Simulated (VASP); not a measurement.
# K2GaF6 (a cell with a defect) in VASP: further runs

Runs on K2GaF6 (a cell with a defect). Level: PBE. Tasks: single point.

Everything below comes from runs of VASP 6.6.1. Logs are shortened: lines on timing, memory, paths and dates and some standing lists are left out, and cuts for length are marked.

**1. The crystal as given**

The cell holds a defect, 9 atoms: a = 6.223 Å, b = 6.223 Å, c = 6.223 Å, α = 60.00°, β = 60.00°, γ = 60.00°.

**2. Single point, PBE**

The input, INCAR:

```
ALGO = Normal ; EDIFF = 1E-7
ENCUT = 520 ; GGA = PE
ISIF = 2 ; ISMEAR = 0
LASPH = T ; LCHARG = T
LELF = T ; LREAL = F
LVHAR = T ; LWAVE = F
NBANDS = 46 ; NELM = 80
PREC = Accurate ; SIGMA = 0.1
```

The input, KPOINTS:

```
k-points
0
Gamma
  3 3 3
```

The input, POSCAR:

```
K2GaF6
1.0
    0.0000000000      4.4003710000      4.4003710000
    4.4003710000      0.0000000000      4.4003710000
    4.4003710000      4.4003710000      0.0000000000
K Ga F
2 1 6
Direct
    0.1816761587      0.2419978906      0.2852853771
    0.4820111759     -0.1845873905     -0.1475861922
    0.4967599323      0.5078546786      0.4964417773
    0.7439932906      0.4477894023      0.1716956366
    0.2402987157      0.7837344851      0.3337846968
    0.2657237310      0.5713836402      0.8207446599
    0.7315079797      0.2270664224      0.6834363512
    0.3490455691      0.2734001292      0.5577109294
    0.6457400978      0.7595186860      0.4024535658
```

Potentials or basis: VASP PAW PBE potentials, release 64 (K_sv, Ga_d, F).

Command:

```console
$ cat potpaw_PBE.64/K_sv/POTCAR potpaw_PBE.64/Ga_d/POTCAR potpaw_PBE.64/F/POTCAR > POTCAR
$ mpirun -np 1 vasp_std > vasp.out
```

OUTCAR:

```text
EDIFF = 1E-7
   ENCUT = 520
   GGA = PE
   ISIF = 2
   ISMEAR = 0
   LASPH = T
   LREAL = F
   NELM = 80
   PREC = Accurate

 ion  position               nearest neighbor table
   1  0.182  0.242  0.285-   8 2.51   6 2.54   5 2.56   7 2.66   4 2.66
   2  0.482  0.815  0.852-   8 2.47   5 2.54   6 2.60   9 2.60   4 2.61
   3  0.497  0.508  0.496-   8 1.89   6 1.90   9 1.91   7 1.91   5 1.91   4 1.91
   4  0.744  0.448  0.172-   3 1.91   2 2.61   1 2.66
   5  0.240  0.784  0.334-   3 1.91   2 2.54   1 2.56
   6  0.266  0.571  0.821-   3 1.90   1 2.54   2 2.60
   7  0.732  0.227  0.683-   3 1.91   1 2.66
   8  0.349  0.273  0.558-   3 1.89   2 2.47   1 2.51
   9  0.646  0.760  0.402-   3 1.91   2 2.60

  LATTYP: Found a face centered cubic cell.
 ALAT       =     8.8007420000

  Lattice vectors:

 A1 = (   0.0000000000,   4.4003710000,   4.4003710000)
 A2 = (   4.4003710000,   0.0000000000,   4.4003710000)
 A3 = (   4.4003710000,   4.4003710000,   0.0000000000)

Analysis of symmetry for initial positions (statically):
=====================================================================
 Subroutine PRICEL returns:
 Original cell was already a primitive cell.

 Routine SETGRP: Setting up the symmetry group for a
 face centered cubic supercell.

 Subroutine GETGRP returns: Found  1 space group operations
 (whereof  1 operations were pure point group operations)
 out of a pool of 48 trial point group operations.

The static configuration has the point symmetry C_1 .

Analysis of symmetry for dynamics (positions and initial velocities):
=====================================================================
 Subroutine PRICEL returns:
 Original cell was already a primitive cell.

 Routine SETGRP: Setting up the symmetry group for a
 face centered cubic supercell.

 Subroutine GETGRP returns: Found  1 space group operations
 (whereof  1 operations were pure point group operations)
 out of a pool of 48 trial point group operations.

The dynamic configuration has the point symmetry C_1 .

 Subroutine INISYM returns: Found  1 space group operations
 (whereof  1 operations are pure point group operations),
 and found     1 'primitive' translations

----------------------------------------------------------------------------------------

                                     Primitive cell

  volume of cell :     170.4111

  direct lattice vectors                    reciprocal lattice vectors
     0.000000000  4.400371000  4.400371000    -0.113626783  0.113626783  0.113626783
     4.400371000  0.000000000  4.400371000     0.113626783 -0.113626783  0.113626783
     4.400371000  4.400371000  0.000000000     0.113626783  0.113626783 -0.113626783

  length of vectors
     6.223064348  6.223064348  6.223064348     0.196807361  0.196807361  0.196807361

  position of ions in fractional coordinates (direct lattice)
     0.181676159  0.241997891  0.285285377
     0.482011176  0.815412610  0.852413808
     0.496759932  0.507854679  0.496441777
     0.743993291  0.447789402  0.171695637
     0.240298716  0.783734485  0.333784697
     0.265723731  0.571383640  0.820744660
     0.731507980  0.227066422  0.683436351
     0.349045569  0.273400129  0.557710929
     0.645740098  0.759518686  0.402453566

  ion indices of the primitive-cell ions
   primitive index   ion index
                 1           1
                 2           2
                 3           3
                 4           4
                 5           5
                 6           6
                 7           7
                 8           8
                 9           9

----------------------------------------------------------------------------------------

 KPOINTS: k-points

Automatic generation of k-mesh.
 Grid dimensions read from file:
 generate k-points for:    3    3    3

 Generating k-lattice:

  Cartesian coordinates                     Fractional coordinates (reciprocal lattice)
    -0.037875594  0.037875594  0.037875594     0.333333333  0.000000000  0.000000000
     0.037875594 -0.037875594  0.037875594     0.000000000  0.333333333  0.000000000
     0.037875594  0.037875594 -0.037875594     0.000000000  0.000000000  0.333333333

  Length of vectors
     0.065602454  0.065602454  0.065602454

  Shift w.r.t. Gamma in fractional coordinates (k-lattice)
     0.000000000  0.000000000  0.000000000

 Subroutine IBZKPT returns following result:
 ===========================================

 Found     14 irreducible k-points:

 Following reciprocal coordinates:
            Coordinates               Weight
  0.000000  0.000000  0.000000      1.000000
  0.333333  0.000000  0.000000      2.000000
  0.000000  0.333333  0.000000      2.000000
  0.000000  0.000000  0.333333      2.000000
  0.333333  0.333333  0.333333      2.000000
  0.333333  0.333333  0.000000      2.000000
  0.000000  0.333333  0.333333      2.000000
  0.333333  0.000000  0.333333      2.000000
 -0.333333  0.333333  0.000000      2.000000
  0.000000 -0.333333  0.333333      2.000000
  0.333333  0.000000 -0.333333      2.000000
  0.333333  0.333333 -0.333333      2.000000
 -0.333333  0.333333 -0.333333      2.000000
  0.333333 -0.333333 -0.333333      2.000000
   k-points           NKPTS =     14   k-points in BZ     NKDIM =     14   number of bands    NBANDS=     46
   number of dos      NEDOS =    301   number of ions     NIONS =      9
   total plane-waves  NPLWV = 110592
   dimension x,y,z NGX =    48 NGY =   48 NGZ =   48
   dimension x,y,z NGXF=    96 NGYF=   96 NGZF=   96
   ions per type =               2   1   6
   NGX,Y,Z   is equivalent  to a cutoff of  12.82, 12.82, 12.82 a.u.
   NGXF,Y,Z  is equivalent  to a cutoff of  25.65, 25.65, 25.65 a.u.
 SYSTEM =  unknown system
   PREC   = accura    normal or accurate (medium, high low for compatibility)
   ISTART =      0    job   : 0-new  1-cont  2-samecut
   ICHARG =      2    charge: 1-file 2-atom 10-const
   ISPIN  =      1    spin polarized calculation?
   LNONCOLLINEAR =      F non collinear calculations
   LSORBIT =      F    spin-orbit coupling
   LASPH  =      T    aspherical Exc in radial PAW
   ENCUT  =  520.0 eV  38.22 Ry    6.18 a.u.  11.57 11.57 11.57*2*pi/ulx,y,z
   NELM   =     80;   NELMIN=  2; NELMDL= -5     # of ELM steps
   EDIFF  = 0.1E-06   stopping-criterion for ELM
   LREAL  =      F    real-space projection
   EDIFFG = 0.1E-05   stopping-criterion for IOM
   NSW    =      0    number of steps for IOM
   IBRION =     -1    ionic relax: 0-MD 1-quasi-New 2-CG
   NFREE  =      0    steps in history (QN), initial steepest desc. (CG)
   ISIF   =      2    stress and relaxation
   ISYM   =      2    0-nonsym 1-usesym 2-fastsym
   POTIM  = 0.5000    time-step for ionic-motion
   TEBEG  =    0.0;   TEEND  =   0.0 temperature during run
   PSTRESS=    0.0 pullay stress
   NELECT =      73.0000    total number of electrons
   NUPDOWN=      -1.0000    fix difference up-down
   EMIN   =  10.00;   EMAX   =-10.00  energy-range for DOS
   EFERMI =   0.00;   METHOD = LEGACY
   ISMEAR =     0;   SIGMA  =   0.10  broadening in eV -4-tet -1-fermi 0-gaus
   EFERMI_NEDOS =   21; number of points for ismear=-14 and -15
   IALGO  =     38    algorithm
   IMIX   =      4    mixing-type and parameters
     AMIX     =   0.40;   BMIX     =  1.00
     AMIX_MAG =   1.60;   BMIX_MAG =  1.00
  volume/ion in A,a.u.               =      18.93       127.78
  Fermi-wavevector in a.u.,A,eV,Ry     =   1.234099  2.332108 20.721661  1.522999
  Thomas-Fermi vector in A             =   2.368802
   LORBIT       =      0    0 simple, 1 ext, 2 COOP (PROOUT), +10 PAW based schemes
   GGA     = PE    functional components
   LHFCALC =     F    Hartree Fock is set to
   AEXX    =    0.0000 exact exchange contribution
   IVDW    =     0    specifies the selected vdW correction
   LEPSILON=     F    determine dielectric tensor
   LRPA    =     F    only Hartree local field effects (RPA)
 non-spin polarized calculation
 Gauss-broadening in eV      SIGMA  =   0.10
  energy-cutoff  :      520.00
  volume of cell :      170.41
 maximum number of plane-waves:      4621
 NGX is ok and might be reduce to    48
   NGX = 23   NGY = 23   NGZ = 23

 number of electron      73.0000002 magnetization

 Free energy of the ion-electron system (eV)
  ---------------------------------------------------
  ext. energy  EPLUGINS =         0.00000000
  ---------------------------------------------------
  free energy    TOTEN  =       -37.13243551 eV

  energy without entropy =      -37.03815839  energy(sigma->0) =      -37.08529695

 E-fermi :  -4.1489     XC(G=0):  -7.7634

 val. band max:       -4.1681250698   @ k =   0.0000  -0.3333   0.3333
 cond. band min:       2.4623361381   @ k =   0.0000   0.0000   0.0000
 fundamental gap:      6.6304612078
 Fermi energy:        -4.1488731382

 k-point     1 :       0.0000    0.0000    0.0000
  band No.  band energies     occupation
      1     -29.4288      2.00000
      2     -29.3474      2.00000
      3     -24.2939      2.00000
      4     -23.8832      2.00000
      5     -23.7821      2.00000
      6     -23.7324      2.00000
[... 38 lines left out ...]
     45       7.9082      0.00000
     46       8.0972      0.00000

 k-point     2 :       0.3333    0.0000    0.0000
  band No.  band energies     occupation
      1     -29.4268      2.00000
      2     -29.3484      2.00000
      3     -24.2917      2.00000
      4     -23.8817      2.00000
      5     -23.7992      2.00000
      6     -23.7356      2.00000
[... 38 lines left out ...]
     45       7.7477      0.00000
     46       8.0968      0.00000

 k-point     3 :       0.0000    0.3333    0.0000
  band No.  band energies     occupation
      1     -29.4236      2.00000
      2     -29.3512      2.00000
      3     -24.3131      2.00000
      4     -23.8833      2.00000
      5     -23.7783      2.00000
      6     -23.7310      2.00000
[... 528 lines left out ...]
     45       7.9261      0.00000
     46       8.1252      0.00000

 k-point    14 :       0.3333   -0.3333   -0.3333
  band No.  band energies     occupation
      1     -29.4225      2.00000
      2     -29.3517      2.00000
      3     -24.3095      2.00000
      4     -23.8767      2.00000
      5     -23.8065      2.00000
      6     -23.7320      2.00000
[... 38 lines left out ...]
     45       7.7740      0.00000
     46       8.2809      0.00000

------------------------ aborting loop because EDIFF is reached ----------------------------------------

  FORCE on cell =-STRESS in cart. coord.  units (eV):
  Direction    XX          YY          ZZ          XY          YZ          ZX
  --------------------------------------------------------------------------------------
  -------------------------------------------------------------------------------------
  Total        2.9992746      3.0567151      2.6678866      0.8756457     -0.8455223      0.6538106
  in kB       28.1986897     28.7387366     25.0830345      8.2326783     -7.9494630      6.1470209
  external PRESSURE =      27.3401536 kB  Pullay stress =       0.0000000 kB

 VOLUME and BASIS-vectors are now :
 -----------------------------------------------------------------------------
  energy-cutoff  :      520.00
  volume of cell :      170.41
      direct lattice vectors                 reciprocal lattice vectors
     0.000000000  4.400371000  4.400371000    -0.113626783  0.113626783  0.113626783
     4.400371000  0.000000000  4.400371000     0.113626783 -0.113626783  0.113626783
     4.400371000  4.400371000  0.000000000     0.113626783  0.113626783 -0.113626783

 POSITION                                       TOTAL-FORCE (eV/Angst)
 -----------------------------------------------------------------------------------
      2.32024      2.05480      1.86432         0.030296     -0.036106     -0.017394
      7.33905      5.87196      5.70915        -0.190345      0.266791      0.235768
      4.41928      4.37046      4.42068         0.038726     -0.042185     -0.039652
      2.72596      4.02937      5.24429        -0.094790     -0.004672     -0.039326
      4.91750      2.52618      4.50613         0.014145     -0.127701     -0.011900
      6.12588      4.78086      3.68358         0.152427     -0.017735      0.018310
      4.00655      6.22628      4.21808         0.003633      0.055862     -0.088658
      3.65720      3.99007      2.73899         0.064629     -0.060570     -0.144586
      5.11311      4.61244      6.18366        -0.018721     -0.033684      0.087438
 -----------------------------------------------------------------------------------
    total drift:                               -0.000145      0.000041      0.000325

  FREE ENERGIE OF THE ION-ELECTRON SYSTEM (eV)
  ---------------------------------------------------
  free  energy   TOTEN  =       -37.1324355050 eV

  energy  without entropy=      -37.0381583932  energy(sigma->0) =      -37.08529695
```

Run time: 3 min. Hardware: 1 thread of Intel Xeon 6975P-C (Granite Rapids), shared host; peak memory 0.35 GiB.

What came out:

| Item | Value |
| --- | --- |
| Free energy | -37.1324 eV |
| Pressure | 2.7 GPa |
| Largest force | 0.404 eV/Å |
| Band gap on the k mesh | none (metal or under the smearing width) |

Forces on the atoms (eV/Å):
```
K    0.030 -0.036 -0.017
K   -0.190  0.267  0.236
Ga   0.039 -0.042 -0.040
F   -0.095 -0.005 -0.039
F    0.014 -0.128 -0.012
F    0.152 -0.018  0.018
F    0.004  0.056 -0.089
F    0.065 -0.061 -0.145
F   -0.019 -0.034  0.087
```

Caveat: the k mesh is coarse (spacing up to 0.41 Å⁻¹), so the values aren't converged; an odd number of electrons without spin polarisation forces a metal; a magnetic or distorted state may lie lower.

**3. Single point, PBE**

Changes to INCAR since step 2:

```diff
@@ -1,2 +1,2 @@
-ALGO = Normal ; EDIFF = 1E-7
+ALGO = Fast ; EDIFF = 1E-6
 ENCUT = 520 ; GGA = PE
```

KPOINTS is that of step 2.

The input, POSCAR:

```
K2GaF6
1.0
    0.0000000000      4.4003710000      4.4003710000
    4.4003710000      0.0000000000      4.4003710000
    4.4003710000      4.4003710000      0.0000000000
K Ga F
2 1 6
Direct
    0.1997704284      0.2460156200      0.2745429874
    0.6605170337     -0.2165037902     -0.2181816033
    0.4815650771      0.5077440061      0.5031927990
    0.7335467850      0.3926091686      0.2074636434
    0.2533834079      0.7710515772      0.3031583019
    0.2527611876      0.6202565647      0.8019551079
    0.7187034911      0.2411398948      0.6945775708
    0.3156942903      0.2629994153      0.6211458079
    0.6449707309      0.7606552947      0.3759097812
```

Potentials or basis: VASP PAW PBE potentials, release 64 (K_sv, Ga_d, F).

Command:

```console
$ cat potpaw_PBE.64/K_sv/POTCAR potpaw_PBE.64/Ga_d/POTCAR potpaw_PBE.64/F/POTCAR > POTCAR
$ mpirun -np 1 vasp_std > vasp.out
```

Run time: 6.5 min. Hardware: 1 thread of Intel Xeon 6975P-C (Granite Rapids), shared host; peak memory 0.38 GiB.

The run converged. Its results:

```yaml
Free_energy: -37.5138 eV
Pressure: 0.4 GPa
Largest_force: 0.140 eV/Å
Band_gap_on_the_k_mesh: none (metal or under the smearing width)
```

Forces on the atoms (eV/Å):
```
K    0.009  0.007  0.001
K   -0.073  0.053  0.107
Ga   0.023 -0.019 -0.013
F   -0.097  0.001 -0.025
F   -0.011 -0.104  0.001
F    0.116 -0.018 -0.022
F    0.017  0.090 -0.014
F    0.020  0.006 -0.120
F   -0.005 -0.016  0.085
```

Stress tensor (GPa, compression positive):
```
 0.47  0.27  0.17
 0.27  0.53 -0.37
 0.17 -0.37  0.32
```

Levels at points of the mesh, in eV from the Fermi level:
```csv
k point,band 34,band 35,band 36,band 37,band 38,band 39,band 40,band 41
"(0.00, 0.00, 0.00)",-0.30,-0.13,-0.06,-0.05,6.51,10.17,10.52,10.62
```

Caveat: the k mesh is coarse (spacing up to 0.41 Å⁻¹), so the values aren't converged; an odd number of electrons without spin polarisation forces a metal; a magnetic or distorted state may lie lower.

**4. Single point, PBE**

The input, INCAR:

```
SYSTEM = K2GaF6
ALGO     = Fast           ! electronic algorithm
EDIFF    = 1E-7           ! SCF threshold, eV
ENCUT    = 520            ! plane-wave cutoff, eV
GGA      = PE             ! functional
ISIF     = 2              ! what is computed and relaxed
ISMEAR   = 0              ! smearing method
LASPH    = .TRUE.         ! aspherical terms in the spheres
LCHARG   = .TRUE.         ! write CHGCAR
LELF     = .TRUE.         ! ELF
LREAL    = .FALSE.        ! projectors in reciprocal space
LVHAR    = .TRUE.       
LWAVE    = .FALSE.        ! write WAVECAR
NBANDS   = 46             ! bands
NELM     = 80             ! most SCF steps
PREC     = Accurate       ! precision mode
SIGMA    = 0.1            ! smearing width, eV
```

The input, KPOINTS:

```
k-points
0
G
  3 3 3
  0 0 0
```

The input, POSCAR:

```
K2GaF6
1.0
    0.0000000000      4.4003710000      4.4003710000
    4.4003710000      0.0000000000      4.4003710000
    4.4003710000      4.4003710000      0.0000000000
K Ga F
2 1 6
Direct
    0.2380561775      0.2676386832      0.2675098304
    0.7506052331     -0.2534048834     -0.2636662909
    0.4868465636      0.5051097964      0.5029970200
    0.7124194755      0.3707726008      0.2163697106
    0.2210254544      0.6999405277      0.3400424646
    0.2463210488      0.6363633885      0.7896659168
    0.7579452960      0.3087854410      0.6570549392
    0.3591227876      0.2138127672      0.6881743608
    0.6127264042      0.7947590101      0.3254138117
```

Command:

```console
$ cat potpaw_PBE.64/K_sv/POTCAR potpaw_PBE.64/Ga_d/POTCAR potpaw_PBE.64/F/POTCAR > POTCAR
$ mpirun -np 1 vasp_std > vasp.out
```

It took 11 min on 1 thread of Intel Xeon 6975P-C (Granite Rapids), shared host; peak memory 0.39 GiB.

It converged, with:

- Free energy: -37.5481 eV
- Pressure: 0.0 GPa
- Largest force: 0.116 eV/Å
- Band gap on the k mesh: none (metal or under the smearing width)

Forces in eV/Å, atoms in the order of the input:
```
K   -0.010 -0.029 -0.005
K    0.018  0.005 -0.023
Ga  -0.025 -0.029 -0.040
F   -0.083  0.042  0.061
F    0.027 -0.089 -0.013
F    0.091 -0.006 -0.017
F    0.002  0.115  0.004
F   -0.039  0.000 -0.065
F    0.020 -0.010  0.098
```

Stress tensor (GPa, compression positive):
```
 0.05 -0.26 -0.19
-0.26 -0.10 -0.21
-0.19 -0.21 -0.03
```

Levels at points of the mesh, in eV from the Fermi level:
| k point | band 35 | band 36 | band 37 | band 38 | band 39 | band 40 |
| --- | --- | --- | --- | --- | --- | --- |
| (0.00, 0.00, 0.00) | -0.11 | -0.07 | -0.05 | 6.49 | 10.19 | 10.51 |

Caveat: the k mesh is coarse (spacing up to 0.41 Å⁻¹), so the values aren't converged; an odd number of electrons without spin polarisation forces a metal; a magnetic or distorted state may lie lower.

(Part 1 of 2 ends here.)
